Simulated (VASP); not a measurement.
# MgSc: relaxation of cell and atoms with PBEsol

The system is MgSc.

```
Mg Sc
1.0
     3.56318    0.00000    0.00000
     0.00000    3.56318    0.00000
     0.00000    0.00000    3.56318
Mg Sc
1 1
Direct
  0.00000 0.00000 0.00000
  0.50000 0.50000 0.50000
```

```json
{"Program": "VASP 6.6.1", "Task": "relaxation of cell and atoms", "Functional": "PBEsol", "Potentials or basis": "VASP PAW PBE potentials, release 64 (Mg, Sc_sv)", "Cutoff": "600 eV", "k mesh": "14 × 14 × 14", "Occupations": "fermi-dirac, width 0.05 eV", "Spin": "no spin polarisation", "Target pressure": "1 GPa", "Dipole correction": "no", "Further INCAR settings": "ALGO = Normal; EDIFF = 1e-06; IBRION = 2; EDIFFG = -0.002; NSW = 100; ISIF = 3"}
```

```yaml
Relaxed_volume: 22.23 Å³/atom
Relaxed_cell: a = 3.543 Å, b = 3.543 Å, c = 3.543 Å, α = 90.00°, β = 90.00°, γ = 90.00°
Space_group_after_relaxing_to_0.1_Å: Pm-3m (No. 221)
Energy_change_on_relaxing_the_run_minimises_the_enthalpy: +1.3 meV/atom
Ionic_steps: 3
Pressure_after_relaxing: 1.0 GPa
Band_gap_on_the_k_mesh: zero (an odd number of electrons rules out a gap without spin polarisation)
```

The path:
```tsv
step	energy change (eV)	largest force (eV/Å)	pressure (GPa)	volume (Å³)
1	0.0000	0.0000	0.09	45.24
2	0.0029	0.0000	1.08	44.40
3	0.0025	0.0000	1.00	44.46
```

Final structure:
```
Mg Sc
1.0
     3.54261    0.00000    0.00000
     0.00000    3.54261    0.00000
     0.00000    0.00000    3.54261
Mg Sc
1 1
Direct
  0.00000 0.00000 0.00000
  0.50000 0.50000 0.50000
```

Levels at points of the mesh, in eV from the Fermi level:
```tsv
k point	band 5	band 6	band 7	band 8	band 9	band 10
(0.00, 0.00, 0.00)	-6.07	-0.14	-0.14	2.53	2.53	2.53
(0.50, 0.00, 0.00)	-3.11	-3.09	0.50	1.35	1.35	2.67
(0.50, 0.50, 0.00)	-2.20	-0.40	-0.27	-0.27	1.66	1.66
(0.50, 0.50, 0.50)	-1.00	-1.00	-1.00	3.09	3.09	3.09
```

It took 53 s on 1 thread of Intel(R) Xeon(R) 6975P-C (Granite Rapids), with other jobs on the host, peak memory 0.22 GiB.

Caveat: the cell is relaxed towards a set pressure, so the run minimises the enthalpy, not the energy; the PAW data sets were made with another functional, which shifts forces and pressure a little.
